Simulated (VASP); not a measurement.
Wanted: the native input for a VASP 6.6.1 run.

```
Task                   : md scan
Functional             : LDA
Potentials or basis    : VASP PAW LDA potentials, release 64 (Pb_d, Se)
Cutoff                 : 240 eV
k mesh                 : 6 × 6 × 6
Occupations            : gaussian, width 0.03 eV
Spin                   : no spin polarisation
Mode name              : optical mode at Gamma along x
Step ang               : 0.02
Start ang              : -0.08
Mode mass amu          : 57.1784
Ladder                 : scan
Ladder role            : point
Ladder axis            : ENCUT
Ladder value           : 240
Further INCAR settings : ALGO = Normal; EDIFF = 1e-07; ISYM = 0; IBRION = 0; POTIM = 1; NSW = 9
```

The structure of PbSe lies in POSCAR:

```
PbSe
1.0
    3.7843220000      0.0000000000      0.0000000000
    0.0000000000      3.7843220000      0.0000000000
    0.0000000000      0.0000000000      3.7843220000
Pb Se
1 1
Direct
   -0.0058336977      0.0000000000      0.0000000000
    0.5153061524      0.5000000000      0.5000000000

    0.0055191476   0.0000000000   0.0000000000
   -0.0144808524   0.0000000000   0.0000000000
```

Measurements of this composition are mostly on another form, of space group No. 225.

The input as run:

INCAR

```
GGA = CA
PREC = Accurate
ENCUT = 240
EDIFF = 1E-7
ALGO = Normal
LREAL = F
LASPH = T
ISMEAR = 0
SIGMA = 0.03
ISYM = 0
LWAVE = F
LCHARG = F
IBRION = 0
SMASS = -2
POTIM = 1
NSW = 9
NELMIN = 4
KPAR = 2
```

KPOINTS

```
Automatic mesh
0
Gamma
  6 6 6
  0 0 0
```

Potentials or basis: VASP PAW LDA potentials, release 64 (Pb_d, Se).

Command:

```sh
$ cat potpaw_LDA.64/Pb_d/POTCAR potpaw_LDA.64/Se/POTCAR > POTCAR
$ mpirun -np 2 vasp_std > vasp.out
```

Run time: 16 s on 2 MPI ranks on Intel(R) Xeon(R) 6975P-C (Granite Rapids), with other jobs on the host, peak memory 0.16 GiB a rank.
